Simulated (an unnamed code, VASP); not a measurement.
# SnTe in two plane-wave programs

Wanted: the spread between two codes on one cell, functional and k mesh. The structure shown is the end of the unnamed-code relaxation below.

Program: the unnamed code. Level of theory: plane waves, with VASP 6.6.1 beside it; LDA. Results are calculated unless marked as measured.

**1. The starting structure**

It takes space group I4/mmm (No. 139, tetragonal). The conventional cell has a = 4.408 Å, b = 4.408 Å, c = 6.298 Å, α = 90.00°, β = 90.00°, γ = 90.00°. Nearest to Sn lie 6 Te at 3.12 to 3.15 Å. Nearest to Te lie 6 Sn at 3.12 to 3.15 Å. Farther neighbours and most contacts between anions are not listed.

Coordinates:

```cif
data_structure
_symmetry_space_group_name_H-M 'I4/mmm'
_symmetry_Int_Tables_number 139
_cell_length_a 4.4084
_cell_length_b 4.4084
_cell_length_c 6.2980
_cell_angle_alpha 90.000
_cell_angle_beta 90.000
_cell_angle_gamma 90.000
_cell_volume 122.39
loop_
_atom_site_label
_atom_site_type_symbol
_atom_site_symmetry_multiplicity
_atom_site_Wyckoff_symbol
_atom_site_fract_x
_atom_site_fract_y
_atom_site_fract_z
_atom_site_occupancy
Sn1 Sn 2 a 0.00000 0.00000 0.00000 1
Te1 Te 2 b 0.50000 0.50000 0.00000 1
```

**2. The unnamed code: relaxation, LDA**

The unnamed code runs on its PAW soft_1 files.

This run makes the geometry at which the two programs are then compared.

The input, input.yaml:

```yaml
crystal:
  lattice:
    - [0.0, 3.117845228, 3.1490236803]
    - [3.117845228, 0.0, 3.1490236803]
    - [3.117845228, 3.117845228, 0.0]
  atoms:
    - { symbol: Sn, position: [0.0, 0.0, 0.0] }
    - { symbol: Te, position: [0.5, 0.5, 0.5] }
  conventional_axes: [[-1, 1, 1], [1, -1, 1], [1, 1, -1]]
kpoints:
  mp_grid: { grid: [12, 12, 12] }
hamiltonian:
  xc: lda
  pseudopotentials: { kind: paw, paw: { folder: soft_1 }, xc_functional: pbe }
scf:
  occupations: { method: gaussian, width: 0.01 }
output:
  forces: true
  stress: true
  eigenvalues: true
relax:
  adjacent_minimum: "off"
  f_tol: 0.001
  max_steps: 60
  cell: { stress_tol: 0.01, fix: [c, angles] }
```

On the command line:

```console
$ dft run input.yaml --threads 4 --pin off --max-ram 10240MiB --backend cpu --events-out ev --progress --plain --runs-dir out
```

Numbers of over 12 decimals in the logs are rounded to 6 here.

Output:

```text
Engine: dft, aarch64-unknown-linux-gnu
Pseudopotentials: kind: paw
Pseudopotential: Sn, paw, valence charge 14, recommended cutoff 420 eV (normal), soft_1/Sn.paw
Pseudopotential: Te, paw, valence charge 16, recommended cutoff 420 eV (normal), soft_1/Te.paw
Functional definition: SPW92
  exchange = slater_x
  correlation = pw_c
Crystal: 2 atoms, lattice volume = 61.223 Å³
Basis set: ecut = 420 eV, 1243 PW (Γ)
Bands: 19, of which v1, the nominal top of the filled ones, is band 15 counted from 1 (14 counted from 0)
Symmetry: 16 space group operations
Space group: I4/mmm (ITA 139), of the structure as read, at distance tolerance 3.9e-5 Å
k-points: 163 of 1728
Non-local potential: Sn, projectors of the file, l = 0: 2, l = 1: 2, l = 2: 2, l = 3: 1
Non-local potential: Te, projectors of the file, l = 0: 2, l = 1: 2, l = 2: 2, l = 3: 1
PAW form: soft (Blöchl's): semilocal exchange-correlation on the pseudo side does not see the compensation charge
PAW frozen core: Sn, regenerated for the run's functional, and the local potential with it (the file was generated under x = pbe(κ = 0.804, μ = 0.219515), c = pbe(β = 0.066725))
PAW frozen core: Te, regenerated for the run's functional, and the local potential with it (the file was generated under x = pbe(κ = 0.804, μ = 0.219515), c = pbe(β = 0.066725))
PAW one-centre angular grid: Sn, 590 points (default); XC on 64 Gauss nodes
PAW one-centre angular grid: Te, 590 points (default); XC on 64 Gauss nodes
Initial density: superposition of atomic densities (chi_scale 0.1, normalization cell, long waves kept (reshape's long-wave potential 0.00 eV rms))
Initial wavefunctions: pseudopotential atomic-orbital guess
Functional: x = slater, c = lda
SCF iter   1: F=—  HF=-12707.422415 eV  |F-HF|=—  |Δ(HF+E_count)|=         —  Δρ=1.06e-2  dr2=7.51e-2  ethr=3.10e-3  ⟨swp⟩=7.7  Hψ=18569  notcnv=0
preconditioner: auto → none  [insulator: Δε(μ)=0.166 eV  Ē_g=8.796 eV  σ=0.010 eV  W_gap=1.00  n_scr=14 (ndim 8)  ℏωp=15.0 eV  f_vac=0.000  D(μ)=0.00/eV (n_scr^D=0)  ε∞_Penn≈3.9]
SCF iter   2: F=—  HF=-12707.409583 eV  |F-HF|=—  |Δ(HF+E_count)|=   1.28e-2  Δρ=5.07e-3  dr2=1.80e-2  ethr=2.50e-4  ⟨swp⟩=2.0  Hψ=5139  notcnv=0
SCF iter   3: F=—  HF=-12707.407791 eV  |F-HF|=—  |Δ(HF+E_count)|=   1.79e-3  Δρ=4.32e-4  dr2=5.27e-5  ethr=6.00e-5  ⟨swp⟩=3.1  Hψ=5811  notcnv=0
SCF iter   4: F=—  HF=-12707.407801 eV  |F-HF|=—  |Δ(HF+E_count)|=   1.00e-5  Δρ=7.71e-5  dr2=1.73e-6  ethr=1.76e-7  ⟨swp⟩=2.0  Hψ=5957  notcnv=0
SCF iter   5: F=—  HF=-12707.407801 eV  |F-HF|=—  |Δ(HF+E_count)|=   5.91e-8  Δρ=2.03e-5  dr2=1.78e-7  ethr=5.75e-9  ⟨swp⟩=2.1  Hψ=4884  notcnv=0
SCF iter   6: F=-12707.407801 eV  HF=-12707.407801 eV  |F-HF|=9.82e-11  |Δ(HF+E_count)|=   6.10e-8  Δρ=2.98e-6  dr2=3.02e-9  ethr=3.33e-10  ⟨swp⟩=6.5  Hψ=15485  notcnv=0
SCF 1 converged in 6 iterations: F = -12707.407801 eV  dr2 = 3.02e-9
  greatest PAW one-centre occupation: 0.999 electrons in one spin orbital (limit 2), on the Te atom at site 1 (counted from 0), in its partial waves of l = 2
relax step   1: F+E_penalty+E_count = -12707.40780091 eV  Δ(F+E_penalty+E_count) = +0.000e0 eV  max|allowed force component| = 2.682e-29 eV/Å  Δτ_max = 0.0000 Å  P = -0.478 GPa  Ω = 61.223 Å³  fix = [c, alpha, beta, gamma]  reactions: c -1.372 GPa  (6 SCF iters, dr2 threshold 1.00e-7 eV, accepted)
[...]
relax step   2: F+E_penalty+E_count = -12707.40780910 eV  Δ(F+E_penalty+E_count) = -8.193e-6 eV  max|allowed force component| = 2.682e-29 eV/Å  Δτ_max = 0.0000 Å  P = -0.448 GPa  Ω = 61.187 Å³  energy of the carried Pulay correction = +6.114e-6 eV  fix = [c, alpha, beta, gamma]  reactions: c -1.371 GPa  (7 SCF iters, dr2 threshold 2.42e-9 eV, accepted)
[...]
relax step   3: F+E_penalty+E_count = -12707.40780774 eV  Δ(F+E_penalty+E_count) = +1.363e-6 eV  max|allowed force component| = 5.798e-29 eV/Å  Δτ_max = 0.0000 Å  P = -0.457 GPa  Ω = 61.197 Å³  energy of the carried Pulay correction = +4.319e-6 eV  fix = [c, alpha, beta, gamma]  reactions: c -1.372 GPa  (7 SCF iters, dr2 threshold 4.18e-10 eV, accepted)
[...]
relax step   4: F+E_penalty+E_count = -12707.40780228 eV  Δ(F+E_penalty+E_count) = +5.460e-6 eV  max|allowed force component| = 4.536e-29 eV/Å  Δτ_max = 0.0000 Å  P = -0.457 GPa  Ω = 61.197 Å³  fix = [c, alpha, beta, gamma]  reactions: c -1.372 GPa  stress off target by 5.69e-5 GPa on what of the cell is left free  SCF on the basis re-selected at this cell (its energy is not comparable with the rows above)  (8 SCF iters)
basis re-selected at this cell: Δ(F+E_penalty+E_count) = +5.460e-6 eV, ΔP = -0.000 GPa vs the last step (what re-selecting the basis moved, of the pressure what is left beyond the Pulay correction that the steps carried, after the strain that the cell walked since its last selection, with what the two solves' SCF thresholds leave and, on support functions, any second-order correction that the steps lacked; it is no m [...]
SCF converged after 8 iterations
Free energy (F): -12707.407802 eV
Harris-Foulkes:  -12707.407802 eV  (|F-HF|=7.28e-12)
Internal energy: -12707.407802 eV  (E = F + TS)
E sigma→0 (E₀):  -12707.407802 eV
Fermi energy:    9.718445 eV
--- Per-component energies (eV) ---
  E_band       = -352.162817
  E_kinetic    = 341.610910
  E_local      = -2659.178960  (includes V_loc(G=0)·N_el)
  E_nonlocal   = 221.357798
  E_hartree    = 1325.236111
  E_xc         = -247.523916
  E_vxc        = -184.221383  (∫ρ·V_xc dr)
  E_paw        = -8743.032630  (= ΣΔE_a)
  E_vpaw       = -722.203755  (= ΣTr[D̂ρ^β])
  E_aug_tail   = 0.000350  (compensation charges beyond the density's cutoff)
  E_ewald      = -2946.980998
  E_core_change = 1.103533  (= ΣΔE_core)
  E_smearing   = -0.000000  (= −TS)
  E_closure    = -0.000000  (closes the sum)
  Σ components = -12707.407802   (vs F -12707.407802, Δ=0.00e0)
--- Forces (eV/Å), atoms counted from 1 ---
  atom   1  Sn     0.00000000     0.00000000    -0.00000000
  atom   2  Te     0.00000000    -0.00000000     0.00000000
  max |Σ_I F_I| component: 8.60e-29 eV/Å
--- Stress (GPa, compression-positive) ---
       -0.000057       0.000000      -0.000000
        0.000000      -0.000057      -0.000000
       -0.000000      -0.000000      -1.371578
  P = ⅓ Tr σ = -0.4572 GPa (-4.572 kbar)
--- Band table (eV; the first three rows and the last of 163) ---
  k-point 0: bands = [... 11 lower, 4.9419, 7.4899, 7.4899, 7.6020, 12.8731, 13.1245, 13.1245, 14.4522]
  k-point 1: bands = [... 11 lower, 4.5814, 7.5031, 7.5644, 7.7972, 12.5461, 12.7761, 12.7859, 14.4178]
  k-point 2: bands = [... 11 lower, 3.7957, 7.5459, 7.5993, 8.2842, 11.8642, 12.0558, 12.0878, 14.4445]
  k-point 162: bands = [... 11 lower, 3.1499, 4.0062, 5.8972, 5.8972, 11.8423, 14.6918, 14.6918, 16.0513]
--- Relaxed structure (3 steps of the walk, 3 accepted, 1 SCFs on fresh bases) ---
  F+E_penalty+E_count = -12707.40780228 eV   max|allowed force component| = 4.536e-29 eV/Å   (the final SCF, on the basis selected at the relaxed cell)
  cell:  # Å, volume = 61.1973 Å³
    - [0.0, 3.117188, 3.1490236803]
    - [3.117188, 0, 3.1490236803]
    - [3.117188, 3.117188, 0]
  atoms:
    - { symbol: Sn, position: [0, 0, 0] }
    - { symbol: Te, position: [0.5, 0.5, 0.500000] }
```

The job ended after 12 s (4 threads of Arm Neoverse V1, shared host; peak memory 0.47 GiB).

Reading the cycles: dr2 is the Hartree energy of the density residual (eV), the measure of convergence; HF is the Harris–Foulkes estimate of the energy, which meets the free energy F at convergence.

**3. VASP: single point, LDA, pair 1**

The same cell, functional (in two slightly different forms), mesh and smearing now go to VASP, with its own data sets.

Lines of VASP's logs that name or quote its potential files are left out.

The input, INCAR:

```
SYSTEM = SnTe
PREC = Accurate
ENCUT = 500
EDIFF = 1E-06
NELM = 120
ISMEAR = 0
SIGMA = 0.01
LREAL = .FALSE.
ALGO = Normal
GGA = PW92
NBANDS = 16
LORBIT = 11
LWAVE = .FALSE.
LCHARG = .FALSE.
ISIF = 2
LASPH = .TRUE.
GGA_COMPAT = .FALSE.
EFERMI = MIDGAP
KPAR = 2
```

The input, POSCAR:

```
SnTe
1.0
    0.0000000000      3.1171883668      3.1490236803
    3.1171883668      0.0000000000      3.1490236803
    3.1171883668      3.1171883668      0.0000000000
Sn Te
1 1
Direct
    0.0000000000      0.0000000000      0.0000000000
    0.5000000000      0.5000000000      0.5000000000
```

The input, KPOINTS:

```
Automatic mesh
0
Gamma
12 12 12
0 0 0
```

Potentials, in the order of the species: Sn_d and Te (LDA family, release 64).

On the command line:

```console
$ mpirun -np 2 vasp_std
```

Output:

```text
[banner, memory and clock lines left out]
running    2 mpi-ranks, on    1 nodes
 distrk:  each k-point on    1 cores,    2 groups
 distr:  one band on    1 cores,    1 groups

 POSCAR found type information on POSCAR SnTe
 POSCAR found :  2 types and       2 ions
|                                                                             |
|               ----> ADVICE to this user running VASP <----                  |
|                                                                             |
|     You enforced a specific xc type in the INCAR file but a different       |
|     [... a line on the potential file left out ...]
|     I HOPE YOU KNOW WHAT YOU ARE DOING!                                     |
|                                                                             |

 LDA part: xc-table for (Slater(with rela. corr.)+PW92), standard interpolation
 POSCAR, INCAR and KPOINTS ok, starting setup
 FFT: planning ... GRIDC
 FFT: planning ... GRID_SOFT
 FFT: planning ... GRID
 WAVECAR not read
 entering main loop
       N       E                     dE             d eps       ncg     rms          rms(c)
DAV:   1     0.122638328123E+03    0.12264E+03   -0.94857E+03  5272   0.140E+03
DAV:   2     0.151850771407E+01   -0.12112E+03   -0.11815E+03  5720   0.348E+02
DAV:   3    -0.859431973296E+01   -0.10113E+02   -0.10069E+02  6584   0.879E+01
DAV:   4    -0.886940873481E+01   -0.27509E+00   -0.27504E+00  6320   0.160E+01
DAV:   5    -0.888163848664E+01   -0.12230E-01   -0.12230E-01  7760   0.311E+00    0.483E+00
DAV:   6    -0.882721366679E+01    0.54425E-01   -0.11500E-01  7520   0.242E+00    0.305E+00
DAV:   7    -0.882270022946E+01    0.45134E-02   -0.40944E-02  6840   0.108E+00    0.713E-01
DAV:   8    -0.882179564769E+01    0.90458E-03   -0.65330E-03  6704   0.659E-01    0.144E-01
DAV:   9    -0.882182338051E+01   -0.27733E-04   -0.57831E-04  7496   0.219E-01    0.482E-02
DAV:  10    -0.882180393305E+01    0.19447E-04   -0.62162E-05  7008   0.692E-02    0.241E-02
DAV:  11    -0.882180355897E+01    0.37409E-06   -0.25851E-05  6952   0.388E-02    0.189E-02
DAV:  12    -0.882180320102E+01    0.35795E-06   -0.23861E-06  5968   0.111E-02
   1 F= -.88218032E+01 E0= -.88218032E+01  d E =-.100660E-42
```

Hardware: 2 MPI ranks of Intel Xeon Platinum 8259CL at 2.50GHz (Skylake/Cascade Lake), shared host.

OUTCAR, selected parts (step 3):

```text
ion  position               nearest neighbor table
   1  0.000  0.000  0.000-   2 3.12   2 3.12   2 3.12   2 3.12   2 3.15   2 3.15
   2  0.500  0.500  0.500-   1 3.12   1 3.12   1 3.12   1 3.12   1 3.15   1 3.15

  LATTYP: Found a body centered tetragonal cell.
 ALAT       =     4.4083700648
 C/A-ratio  =     1.4286566844

 Subroutine GETGRP returns: Found 16 space group operations
 (whereof 16 operations were pure point group operations)

The static configuration has the point symmetry D_4h.

 Found    163 irreducible k-points:

   k-points           NKPTS =    163   k-points in BZ     NKDIM =    163   number of bands    NBANDS=     16

   dimension x,y,z NGX =    32 NGY =   32 NGZ =   32
   dimension x,y,z NGXF=    64 NGYF=   64 NGZF=   64

   ENCUT  =  500.0 eV  36.75 Ry    6.06 a.u.   8.08  8.08  8.04*2*pi/ulx,y,z

   NELECT =      20.0000    total number of electrons

 k-points in reciprocal lattice and weights: Automatic mesh
   0.00000000  0.00000000  0.00000000       0.001
   0.08333333  0.00000000  0.00000000       0.005
   0.16666667  0.00000000  0.00000000       0.005
   0.25000000  0.00000000  0.00000000       0.005
   0.33333333 -0.00000000  0.00000000       0.005
   0.41666667  0.00000000  0.00000000       0.005
   0.50000000  0.00000000  0.00000000       0.002
   0.08333333  0.08333333  0.00000000       0.001
   0.16666667  0.08333333  0.00000000       0.005
[...]
-0.33333333  0.16666667  0.50000000       0.002
  -0.25000000  0.25000000  0.50000000       0.001

 average (electrostatic) potential at core
       1-100.1624       2 -88.4973

 E-fermi :   7.0491

 k-point     1 :       0.0000    0.0000    0.0000
  band No.  band energies     occupation
    ...
      6      -5.9612      2.00000
      7       2.3169      2.00000
      8       4.8042      2.00000
      9       4.8042      2.00000
     10       4.9165      2.00000
     11      10.1896      0.00000
     12      10.4416      0.00000
     13      10.4416      0.00000
     14      11.7172      0.00000
     15      11.7889      0.00000
    ...

 k-point     2 :       0.0833    0.0000    0.0000
  band No.  band energies     occupation
    ...
      6      -5.9004      2.00000
      7       1.9479      2.00000
      8       4.8174      2.00000
      9       4.8791      2.00000
     10       5.1189      2.00000
     11       9.8600      0.00000
     12      10.0886      0.00000
     13      10.1015      0.00000
     14      11.6927      0.00000
     15      11.8956      0.00000
    ...

 k-point     3 :       0.1667    0.0000    0.0000
  band No.  band energies     occupation
    ...
      6      -5.7221      2.00000
      7       1.1506      2.00000
      8       4.8601      2.00000
      9       4.9136      2.00000
     10       5.6149      2.00000
     11       9.1759      0.00000
     12       9.3645      0.00000
     13       9.4044      0.00000
     14      11.7294      0.00000
     15      12.3158      0.00000
    ...

  Total        0.0147019      0.0147019     -0.5123860      0.0000000     -0.0000000      0.0000000
  in kB        0.3849034      0.3849034    -13.4145403      0.0000000     -0.0000000      0.0000000
  external PRESSURE =      -4.2149112 kB  Pullay stress =       0.0000000 kB

  energy-cutoff  :      500.00
  volume of cell :       61.20
      direct lattice vectors                 reciprocal lattice vectors
     0.000000000  3.117188367  3.149023680    -0.160400958  0.160400958  0.158779371
     3.117188367  0.000000000  3.149023680     0.160400958 -0.160400958  0.158779371
     3.117188367  3.117188367  0.000000000     0.160400958  0.160400958 -0.158779371

 POSITION                                       TOTAL-FORCE (eV/Angst)
 -----------------------------------------------------------------------------------
      0.00000      0.00000      0.00000        -0.000000     -0.000000     -0.000000
      3.11719      3.11719      3.14902         0.000000      0.000000      0.000000
 -----------------------------------------------------------------------------------
    total drift:                                0.000000     -0.000000     -0.000000

  FREE ENERGIE OF THE ION-ELECTRON SYSTEM (eV)
  ---------------------------------------------------
  free  energy   TOTEN  =        -8.8218032010 eV

  energy  without entropy=       -8.8218032010  energy(sigma->0) =       -8.82180320

 total charge
# of ion       s       p       d       tot
------------------------------------------
    1        1.374   0.771   9.986  12.132
    2        1.391   1.974   0.034   3.398
--------------------------------------------------
tot          2.765   2.745  10.020  15.530

[... 3 further parts left out ...]
```

The gap is read on the k-mesh alone, so it is an upper bound where the band edges lie off the mesh.

**4. Comparison**

Known differences besides the potentials themselves: the data sets hold 30 valence electrons in the unnamed code (on its PAW soft_1 files) and 20 in VASP; the cutoff is 420 eV in the unnamed code and 500 eV in VASP; VASP's log shows a relativistic correction to its local exchange, the unnamed code's none; the unnamed code's pressure holds a Pulay correction, VASP's none. Total energies have different zeros and are not compared.

The two programs side by side:

| quantity | unnamed code | VASP | difference |
| --- | --- | --- | --- |
| pressure (GPa) | -0.46 | -0.42 | -0.04 |
| gap on the k mesh (eV) | 0.177 | 0.188 | -0.011 |

A gap on the mesh is an upper bound, since the band edges may lie between its points.

**5. The unnamed code: relaxation, LDA**

This run makes the geometry at which the two programs are then compared. The cell compared in this pair holds 61.77 Å³, against 61.20 Å³ for the pair before.

The structure compared here is the end of the unnamed-code relaxation.

Changes to input.yaml since step 2:

```diff
@@ -2,5 +2,5 @@
   lattice:
-    - [0.0, 3.117845228, 3.1490236803]
-    - [3.117845228, 0.0, 3.1490236803]
-    - [3.117845228, 3.117845228, 0.0]
+    - [0.0, 3.1171883668, 3.1802021326]
+    - [3.1171883668, 0.0, 3.1802021326]
+    - [3.1171883668, 3.1171883668, 0.0]
   atoms:
```

On the command line:

```console
$ dft run input.yaml --threads 4 --pin off --max-ram 10240MiB --backend cpu --events-out ev --progress --plain --runs-dir out
```

Output:

```text
[...]
Crystal: 2 atoms, lattice volume = 61.803 Å³
Basis set: ecut = 420 eV, 1243 PW (Γ)
Bands: 19, of which v1, the nominal top of the filled ones, is band 15 counted from 1 (14 counted from 0)
Symmetry: 16 space group operations
[...]
k-points: 163 of 1728
[...]
k-point 162: bands = [... 11 lower, 3.0587, 3.9422, 5.8142, 5.8142, 11.7527, 14.5308, 14.5308, 15.7297]
--- Relaxed structure (3 steps of the walk, 3 accepted, 1 SCFs on fresh bases) ---
[...]
cell:  # Å, volume = 61.7737 Å³
    - [0.0, 3.116445, 3.1802021326]
    - [3.116445, 0, 3.1802021326]
    - [3.116445, 3.116445, 0]
  atoms:
    - { symbol: Sn, position: [0, 0, 0] }
    - { symbol: Te, position: [0.5, 0.5, 0.5] }
[key lines of the parts left out:]
SCF converged after 9 iterations
Free energy (F): -12707.400284 eV
Fermi energy:    9.562302 eV
P = ⅓ Tr σ = -0.8597 GPa (-8.597 kbar)
```

It took 12 s on 4 threads of Arm Neoverse V1, shared host; peak memory 0.47 GiB.

[end of part 1 of 2]

[Lines on the potential files, build, host, timing and source positions are cut from VASP's logs without a mark.]

[Logs are printed without paths, hosts, clocks, repeated set-up lines and the standing remarks that a program may print on its own settings, such as how far it seeks lower states.]

[Hosts, paths, dates, database ids (printed as entryN), source tags and the programs' standing remarks are cut or masked in the printed files.]

[VASP runs that did not converge can be left out without a line of their own.]
